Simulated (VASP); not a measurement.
A run of VASP 6.6.1:

File INCAR:

```
  PREC = Accurate
  ENCUT = 520
  EDIFF = 1E-7
  ISMEAR = -1
  SIGMA = 0.05
  LREAL = F
  LASPH = T
  NELM = 80
  ALGO = Normal
  ISIF = 2
  LWAVE = F
  LCHARG = F
  LDIPOL = T
  IDIPOL = 3
  DIPOL = 0.5 0.5 0.500
  GGA = PE
  NBANDS = 81
```

KPOINTS

```
Automatic mesh
0
Gamma
  7 7 1
```

Contents of POSCAR:

```
Cd3Pt
1.0
    4.1520045800      0.0000000000      0.0000000000
    0.0000000000      4.1520045800      0.0000000000
    0.0000000000      0.0000000000     25.7891977000
Cd Pt
9 3
Direct
    0.5000000000      0.0000000000      0.2908194387
    0.0000000000      0.5000000000      0.2908194387
    0.0000000000      0.0000000000      0.3744916632
    0.0000000000      0.5000000000      0.4581638877
    0.5000000000      0.0000000000      0.4581638877
    0.5000000000      0.5000000000      0.5418361123
    0.5000000000      0.0000000000      0.6255083368
    0.0000000000      0.5000000000      0.6255083368
    0.0000000000      0.0000000000      0.7091805613
    0.5000000000      0.5000000000      0.3744916632
    0.0000000000      0.0000000000      0.5418361123
    0.5000000000      0.5000000000      0.7091805613
```

Potentials or basis: VASP PAW PBE potentials, release 64 (Cd, Pt).

Launch:

```console
$ cat potpaw_PBE.64/Cd/POTCAR potpaw_PBE.64/Pt/POTCAR > POTCAR
$ mpirun -np 1 vasp_std > vasp.out
```

Hardware: 1 thread of Intel(R) Xeon(R) Platinum 8488C (Sapphire Rapids), on a shared host.

Problem. How long does it take, and how much memory?

Solution. Wall time 12 min on 1 thread of Intel(R) Xeon(R) Platinum 8488C (Sapphire Rapids), on a shared host, peak memory 0.61 GiB. Counts: scf iterations 33, k points 10.
